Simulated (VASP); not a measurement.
# Li3Rh (Fm-3m) in VASP: notebook, part 2 of 2

VASP 6.6.1.

### Step 4. Single point, PBEsol

This run uses another cell than the first one, of 13.25 Å³/atom.

The input, INCAR:

```
ALGO     = Normal         # electronic algorithm
EDIFF    = 1E-6           # SCF threshold, eV
ENCUT    = 520            # plane-wave cutoff, eV
GGA      = PS             # functional
ISIF     = 2              # what is computed and relaxed
ISMEAR   = -1             # smearing method
LASPH    = True           # aspherical terms in the spheres
LCHARG   = False          # write CHGCAR
LREAL    = False          # projectors in reciprocal space
LWAVE    = False          # write WAVECAR
NBANDS   = 20             # bands
NELM     = 80             # most SCF steps
PREC     = Accurate       # precision mode
SIGMA    = 0.15           # smearing width, eV
```

The input, KPOINTS:

```
k-points
0
Gamma
  6 6 6
```

The input, POSCAR:

```
Li3Rh
1.0
    0.0000000000      2.9814100000      2.9814100000
    2.9814100000      0.0000000000      2.9814100000
    2.9814100000      2.9814100000      0.0000000000
Li Rh
3 1
Direct
    0.2500000000      0.2500000000      0.2500000000
    0.7500000000      0.7500000000      0.7500000000
    0.5000000000      0.5000000000      0.5000000000
    0.0000000000      0.0000000000      0.0000000000
```

Potentials or basis: VASP PAW PBE potentials, release 64 (Li_sv, Rh_pv).

Command:

```bash
$ cat potpaw_PBE.64/Li_sv/POTCAR potpaw_PBE.64/Rh_pv/POTCAR > POTCAR
$ mpirun -np 1 vasp_std > vasp.out
```

OUTCAR:

```text
EDIFF = 1E-6
   ENCUT = 520
   GGA = PS
   ISIF = 2
   ISMEAR = -1
   LASPH = True
   LREAL = False
   NELM = 80
   PREC = Accurate

 ion  position               nearest neighbor table
   1  0.250  0.250  0.250-   4 2.58   4 2.58   4 2.58   3 2.58   4 2.58   3 2.58   3 2.58   3 2.58

   2  0.750  0.750  0.750-   3 2.58   3 2.58   3 2.58   3 2.58   4 2.58   4 2.58   4 2.58   4 2.58

   3  0.500  0.500  0.500-   1 2.58   1 2.58   1 2.58   1 2.58   2 2.58   2 2.58   2 2.58   2 2.58
                             4 2.98   4 2.98   4 2.98   4 2.98   4 2.98   4 2.98
   4  0.000  0.000  0.000-   2 2.58   2 2.58   2 2.58   1 2.58   2 2.58   1 2.58   1 2.58   1 2.58
                             3 2.98   3 2.98   3 2.98   3 2.98   3 2.98   3 2.98

  LATTYP: Found a face centered cubic cell.
 ALAT       =     5.9628200000

  Lattice vectors:

 A1 = (   0.0000000000,   2.9814100000,   2.9814100000)
 A2 = (   2.9814100000,   0.0000000000,   2.9814100000)
 A3 = (   2.9814100000,   2.9814100000,   0.0000000000)

Analysis of symmetry for initial positions (statically):
=====================================================================
 Subroutine PRICEL returns:
[... 165 lines left out ...]
 E-fermi :   3.6656     XC(G=0):  -9.7921

 val. band max:        3.6160182741   @ k =  -0.3333   0.5000   0.1667
 cond. band min:       3.7281279887   @ k =   0.5000   0.1667   0.0000
 fundamental gap:      0.1121097146
 Fermi energy:         3.6655543489

 k-point     1 :       0.0000    0.0000    0.0000
  band No.  band energies     occupation
      1     -41.1219      2.00000
      2     -41.0622      2.00000
      3     -41.0622      2.00000
      4     -41.0622      2.00000
      5     -40.5261      2.00000
      6     -40.5011      2.00000
[... 357 lines left out ...]
     19      14.8263      0.00000
     20      16.3218      0.00000

------------------------ aborting loop because EDIFF is reached ----------------------------------------

  FORCE on cell =-STRESS in cart. coord.  units (eV):
  Direction    XX          YY          ZZ          XY          YZ          ZX
  --------------------------------------------------------------------------------------
  -------------------------------------------------------------------------------------
  Total       -0.0012617     -0.0012617     -0.0012617      0.0000000      0.0000000     -0.0000000
  in kB       -0.0381378     -0.0381378     -0.0381378      0.0000000      0.0000000     -0.0000000
  external PRESSURE =      -0.0381378 kB  Pullay stress =       0.0000000 kB

 VOLUME and BASIS-vectors are now :
 -----------------------------------------------------------------------------
  energy-cutoff  :      520.00
  volume of cell :       53.00
      direct lattice vectors                 reciprocal lattice vectors
     0.000000000  2.981410000  2.981410000    -0.167705884  0.167705884  0.167705884
     2.981410000  0.000000000  2.981410000     0.167705884 -0.167705884  0.167705884
     2.981410000  2.981410000  0.000000000     0.167705884  0.167705884 -0.167705884

 POSITION                                       TOTAL-FORCE (eV/Angst)
 -----------------------------------------------------------------------------------
      1.49070      1.49070      1.49070         0.000000      0.000000      0.000000
      4.47211      4.47211      4.47211        -0.000000     -0.000000     -0.000000
      2.98141      2.98141      2.98141        -0.000000     -0.000000     -0.000000
      0.00000      0.00000      0.00000        -0.000000     -0.000000     -0.000000
 -----------------------------------------------------------------------------------
    total drift:                                0.000000     -0.000000      0.000000

  FREE ENERGIE OF THE ION-ELECTRON SYSTEM (eV)
  ---------------------------------------------------
  free  energy   TOTEN  =       -13.9605831839 eV

  energy  without entropy=      -13.8370086170  energy(sigma->0) =      -13.89879590
```

OSZICAR:

```text
N       E                     dE             d eps       ncg     rms          rms(c)
DAV:   1     0.185972430842E+03    0.18597E+03   -0.12756E+04   664   0.129E+03
DAV:   2     0.819209634030E+00   -0.18515E+03   -0.18017E+03   688   0.352E+02
DAV:   3    -0.138766116119E+02   -0.14696E+02   -0.14413E+02  1228   0.655E+01
DAV:   4    -0.142330041360E+02   -0.35639E+00   -0.35586E+00   816   0.152E+01
DAV:   5    -0.142458166026E+02   -0.12812E-01   -0.12812E-01   936   0.188E+00    0.527E+00
DAV:   6    -0.144119622074E+02   -0.16615E+00   -0.64647E+00   676   0.210E+01    0.445E+00
DAV:   7    -0.139668252459E+02    0.44514E+00   -0.17955E+00   676   0.758E+00    0.125E+00
DAV:   8    -0.139642565706E+02    0.25687E-02   -0.10475E-01   816   0.152E+00    0.558E-01
DAV:   9    -0.139603718789E+02    0.38847E-02   -0.35980E-02   804   0.123E+00    0.162E-01
DAV:  10    -0.139605779608E+02   -0.20608E-03   -0.10170E-03   808   0.306E-01    0.309E-02
DAV:  11    -0.139605832587E+02   -0.52979E-05   -0.11070E-04   984   0.852E-02    0.452E-03
DAV:  12    -0.139605831839E+02    0.74768E-07   -0.25093E-06   788   0.122E-02
   1 F= -.13960583E+02 E0= -.13898796E+02  d E =-.123575E+00
```

It took 11 s on 1 thread of Intel Xeon Platinum 8259CL at 2.50GHz (Skylake/Cascade Lake), shared host; peak memory 0.17 GiB.

Results:

```yaml
Free_energy: -13.9606 eV
Band_gap_on_the_k_mesh: zero (bands 12 and 13 overlap by 0.13 eV)
```

Caveat: the cutoff is under 1.25 times the usual one of these potentials, so pressure, stress and relaxed cells hold a basis-set (Pulay) error; the PAW data sets were made with another functional, which shifts forces and pressure a little.

### Step 5. Relaxation of cell and atoms, LDA

This run uses another cell than the first one, of 13.25 Å³/atom.

The input, INCAR:

```
  ALGO = Normal
  EDIFF = 1E-6
  EDIFFG = -0.02
  ENCUT = 600
  GGA = CA
  IBRION = 2
  ISIF = 3
  ISMEAR = -1
  LASPH = T
  LCHARG = F
  LREAL = F
  LWAVE = F
  NELM = 100
  NSW = 80
  PREC = Accurate
  SIGMA = 0.15
```

KPOINTS is that of step 4.

POSCAR is that of step 4.

Potentials or basis: VASP PAW LDA potentials, release 64 (Li_sv, Rh_pv).

Command:

```bash
$ cat potpaw_LDA.64/Li_sv/POTCAR potpaw_LDA.64/Rh_pv/POTCAR > POTCAR
$ mpirun -np 1 vasp_std > vasp.out
```

Run time: 33 s. Hardware: 1 thread of Intel Xeon Platinum 8259CL at 2.50GHz (Skylake/Cascade Lake), shared host; peak memory 0.18 GiB.

Results (log left out):

| Item | Value |
| --- | --- |
| Free energy | -14.9182 eV |
| Relaxed volume | 12.46 Å³/atom |
| Relaxed cell | a = 4.131 Å, b = 4.131 Å, c = 4.131 Å, α = 60.00°, β = 60.00°, γ = 60.00° |
| Space group after relaxing (to 0.1 Å) | Fm-3m (No. 225) |
| Energy gained by relaxing | 6.7 meV/atom |
| Ionic steps | 3 |
| Pressure after relaxing | 0.1 GPa |
| Band gap on the k mesh | zero (bands 12 and 13 overlap by 0.14 eV) |

Step by step:
| step | energy change (eV) | largest force (eV/Å) | pressure (GPa) | volume (Å³) |
| --- | --- | --- | --- | --- |
| 1 | 0.0000 | 0.0000 | -2.71 | 53.00 |
| 2 | -0.0213 | 0.0000 | -1.31 | 51.30 |
| 3 | -0.0269 | 0.0000 | 0.10 | 49.84 |

Final structure:
```
Li Rh
1.0
     0.00000    2.92092    2.92092
     2.92092    0.00000    2.92092
     2.92092    2.92092    0.00000
Li Rh
3 1
Cartesian
  1.4605 1.4605 1.4605
  4.3814 4.3814 4.3814
  2.9209 2.9209 2.9209
  0.0000 0.0000 0.0000
```

Levels at points of the mesh, in eV from the Fermi level:
| k point | band 9 | band 10 | band 11 | band 12 | band 13 | band 14 | band 15 | band 16 |
| --- | --- | --- | --- | --- | --- | --- | --- | --- |
| (0.00, 0.00, 0.00) | -1.71 | -1.71 | -0.89 | -0.89 | 5.68 | 5.68 | 5.68 | 8.23 |
| (0.50, 0.00, 0.00) | -1.72 | -1.02 | -0.64 | -0.64 | -0.18 | 4.84 | 4.84 | 6.62 |
| (0.50, 0.50, 0.00) | -0.61 | -0.61 | -0.56 | -0.15 | 0.39 | 1.09 | 1.09 | 7.28 |

Caveat: the cutoff is under 1.25 times the usual one of these potentials, so pressure, stress and relaxed cells hold a basis-set (Pulay) error.

### Step 6. Relaxation of cell and atoms, PBEsol

This run uses another cell than the first one, of 13.25 Å³/atom.

The input, INCAR:

```
ALGO     = Normal         # electronic algorithm
EDIFF    = 1E-6           # SCF threshold, eV
EDIFFG   = -0.02          # ionic threshold
ENCUT    = 600            # plane-wave cutoff, eV
GGA      = PS             # functional
IBRION   = 2              # ionic algorithm
ISIF     = 3              # what is computed and relaxed
ISMEAR   = -1             # smearing method
LASPH    = True           # aspherical terms in the spheres
LCHARG   = False          # write CHGCAR
LREAL    = False          # projectors in reciprocal space
LWAVE    = False          # write WAVECAR
NELM     = 80             # most SCF steps
NSW      = 80             # ionic steps
PREC     = Accurate       # precision mode
SIGMA    = 0.15           # smearing width, eV
```

KPOINTS is that of step 5.

POSCAR is that of step 5.

Potentials or basis: VASP PAW PBE potentials, release 64 (Li_sv, Rh_pv).

Command:

```bash
$ cat potpaw_PBE.64/Li_sv/POTCAR potpaw_PBE.64/Rh_pv/POTCAR > POTCAR
$ mpirun -np 1 vasp_std > vasp.out
```

Wall time 15 s (1 thread of Intel Xeon Platinum 8259CL at 2.50GHz (Skylake/Cascade Lake), shared host); peak memory 0.21 GiB.

It converged, with:

```yaml
Free_energy: -13.9638 eV
Pressure_after_relaxing: -0.1 GPa
Band_gap_on_the_k_mesh: zero (bands 12 and 13 overlap by 0.13 eV)
```

Final structure:
```cif
data_structure
_symmetry_space_group_name_H-M 'P 1'
_symmetry_Int_Tables_number 1
_cell_length_a 4.2164
_cell_length_b 4.2164
_cell_length_c 4.2164
_cell_angle_alpha 60.000
_cell_angle_beta 60.000
_cell_angle_gamma 60.000
_cell_volume 53.00
loop_
_atom_site_label
_atom_site_type_symbol
_atom_site_fract_x
_atom_site_fract_y
_atom_site_fract_z
_atom_site_occupancy
Li1 Li 0.25000 0.25000 0.25000 1
Li2 Li 0.75000 0.75000 0.75000 1
Li3 Li 0.50000 0.50000 0.50000 1
Rh1 Rh 0.00000 0.00000 0.00000 1
```

Levels at points of the mesh, in eV from the Fermi level:
```csv
k point,band 10,band 11,band 12,band 13,band 14,band 15
"(0.00, 0.00, 0.00)",-1.57,-0.82,-0.82,5.55,5.55,5.55
"(0.50, 0.00, 0.00)",-1.06,-0.60,-0.60,-0.18,4.72,4.72
"(0.50, 0.50, 0.00)",-0.57,-0.52,-0.22,0.34,1.14,1.14
```

Caveat: the cutoff is under 1.25 times the usual one of these potentials, so pressure, stress and relaxed cells hold a basis-set (Pulay) error; the relaxation stopped at its first step, so nothing moved; the PAW data sets were made with another functional, which shifts forces and pressure a little.

### Step 7. Relaxation of cell and atoms, BLYP+D3(BJ)

This run uses another cell than the first one, of 13.25 Å³/atom.

The input, INCAR:

```
SYSTEM = Li3Rh
PREC = Accurate ; ENCUT = 600
EDIFF = 1E-6 ; ISMEAR = -1
SIGMA = 0.15 ; LREAL = .FALSE.
LASPH = .TRUE. ; NELM = 80
ALGO = Normal ; ISIF = 3
LWAVE = .FALSE. ; LCHARG = .FALSE.
GGA = B5 ; ALDAX = 1.0
AGGAX = 1.0 ; AGGAC = 1.0
ALDAC = 0.0 ; IVDW = 12
VDW_S6 = 1.0 ; VDW_S8 = 2.6996
VDW_A1 = 0.4298 ; VDW_A2 = 4.2359
IBRION = 2 ; NSW = 80
EDIFFG = -0.02
```

The input, KPOINTS:

```
Automatic mesh
0
G
  6 6 6
  0 0 0
```

POSCAR is that of step 6.

Command:

```bash
$ cat potpaw_PBE.64/Li_sv/POTCAR potpaw_PBE.64/Rh_pv/POTCAR > POTCAR
$ mpirun -np 1 vasp_std > vasp.out
```

It took 1.9 min on 1 thread of Intel Xeon Platinum 8259CL at 2.50GHz (Skylake/Cascade Lake), shared host; peak memory 0.22 GiB.

Results (log left out):

* Free energy: -15.0555 eV
* Relaxed volume: 11.34 Å³/atom
* Relaxed cell: a = 4.003 Å, b = 4.003 Å, c = 4.003 Å, α = 60.00°, β = 60.00°, γ = 60.00°
* Space group after relaxing (to 0.1 Å): Fm-3m (No. 225)
* Energy gained by relaxing: 46.8 meV/atom
* Ionic steps: 4
* Pressure after relaxing: 0.0 GPa
* Band gap on the k mesh: zero (bands 12 and 13 overlap by 0.17 eV)
* Dispersion energy per atom: -0.892 eV

Step by step:
```
step  energy change (eV)  largest force (eV/Å)  pressure (GPa)  volume (Å³)
   1              0.0000                0.0000           -6.94        53.00
   2             -0.1459                0.0000           -3.77        48.72
   3             -0.1868                0.0000           -0.38        45.68
   4             -0.1871                0.0000            0.03        45.37
```

Final structure:
```
Li Rh
1.0
     0.00000    2.83088    2.83088
     2.83088    0.00000    2.83088
     2.83088    2.83088    0.00000
Li Rh
3 1
Direct
  0.25000 0.25000 0.25000
  0.75000 0.75000 0.75000
  0.50000 0.50000 0.50000
  0.00000 0.00000 0.00000
```

Levels at points of the mesh, in eV from the Fermi level:
```tsv
k point	band 10	band 11	band 12	band 13	band 14	band 15
(0.00, 0.00, 0.00)	-1.97	-1.04	-1.04	5.99	5.99	5.99
(0.50, 0.00, 0.00)	-1.00	-0.76	-0.76	-0.20	5.14	5.14
(0.50, 0.50, 0.00)	-0.72	-0.67	-0.09	0.47	1.14	1.14
```

Caveat: the cutoff is under 1.25 times the usual one of these potentials, so pressure, stress and relaxed cells hold a basis-set (Pulay) error; the PAW data sets were made with another functional, which shifts forces and pressure a little.

### Step 8. Overview

```csv
task,level,potentials or basis,cell,cutoff (eV),gap on the mesh (eV),pressure (GPa),relaxed volume (Å³/atom)
single point,BLYP+D3(BJ),"VASP PAW PBE potentials, release 64 (Li_sv, Rh_pv)","a = 4.004 Å, angles 60.0°, 4 atoms",520,none,-,-
single point,LDA,"VASP PAW LDA potentials, release 64 (Li_sv, Rh_pv)","a = 4.137 Å, angles 60.0°, 4 atoms",520,none,-,-
single point,PBEsol,"VASP PAW PBE potentials, release 64 (Li_sv, Rh_pv)","a = 4.216 Å, angles 60.0°, 4 atoms",520,none,-,-
relaxation of cell and atoms,LDA,"VASP PAW LDA potentials, release 64 (Li_sv, Rh_pv)","relaxed from a = 4.216 Å, angles 60.0°, 4 atoms",600,none,0.1,12.46
relaxation of cell and atoms,PBEsol,"VASP PAW PBE potentials, release 64 (Li_sv, Rh_pv)","relaxed from a = 4.216 Å, angles 60.0°, 4 atoms",600,none,-0.1,-
relaxation of cell and atoms,BLYP+D3(BJ),"VASP PAW PBE potentials, release 64 (Li_sv, Rh_pv)","relaxed from a = 4.216 Å, angles 60.0°, 4 atoms",600,none,0.0,11.34
```

Alike in all rows: no spin polarisation; k mesh 6 × 6 × 6; smearing fermi-dirac 0.15 eV.

Caveats: the cutoff is under 1.25 times the usual one of these potentials, so pressure, stress and relaxed cells hold a basis-set (Pulay) error; the PAW data sets were made with another functional, which shifts forces and pressure a little (at least some runs); the relaxation stopped at its first step, so nothing moved (at least some runs).

Total energies depend on the potentials used, so only differences within one code and one set of settings carry meaning.
